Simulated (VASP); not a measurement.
Input of a VASP 6.6.1 run:

Contents of INCAR:

```
SYSTEM = SrMg2
PREC     = Accurate       ! precision mode
ENCUT    = 600            ! plane-wave cutoff, eV
EDIFF    = 1E-7           ! SCF threshold, eV
ISMEAR   = -1             ! smearing method
SIGMA    = 0.05           ! smearing width, eV
LREAL    = .False.        ! projectors in reciprocal space
LASPH    = .True.         ! aspherical terms in the spheres
NELM     = 60             ! most SCF steps
ALGO     = Fast           ! electronic algorithm
ISIF     = 3              ! what is computed and relaxed
LWAVE    = .False.        ! write WAVECAR
LCHARG   = .False.        ! write CHGCAR
GGA      = PE             ! functional
IBRION   = 2              ! ionic algorithm
NSW      = 40             ! ionic steps
EDIFFG   = -0.02          ! ionic threshold
```

File KPOINTS:

```
Automatic mesh
0
Gamma
  8 8 2
  0 0 0
```

File POSCAR:

```
SrMg2
1.0
    3.7163379493      0.0000000000      0.0000000000
   -1.8581689747      3.2184430732      0.0000000000
    0.0000000000      0.0000000000     16.8646130000
Sr Mg
2 4
Direct
    0.6666666667      0.3333333333      0.7500000000
    0.3333333333      0.6666666667      0.2500000000
    0.3333333333      0.6666666667      0.5736380000
    0.3333333333      0.6666666667      0.9263620000
    0.6666666667      0.3333333333      0.0736380000
    0.6666666667      0.3333333333      0.4263620000
```

Potentials or basis: VASP PAW PBE potentials, release 64 (Sr_sv, Mg).

The run is started by

```bash
$ cat potpaw_PBE.64/Sr_sv/POTCAR potpaw_PBE.64/Mg/POTCAR > POTCAR
$ mpirun -np 1 vasp_std > vasp.out
```

(1) Estimate the relaxed volume.

(2) What does it give for the space group after relaxing (to 0.05 Å)?

## Answers

(1) 33.29 Å³/atom.

(2) P6_3/mmc (No. 194).

Timing: the PBE cell relaxation behind this (6 atoms in its input) took 23 min of wall time on one MPI rank of Intel Xeon Platinum 8375C (Ice Lake). The host was shared with other jobs.
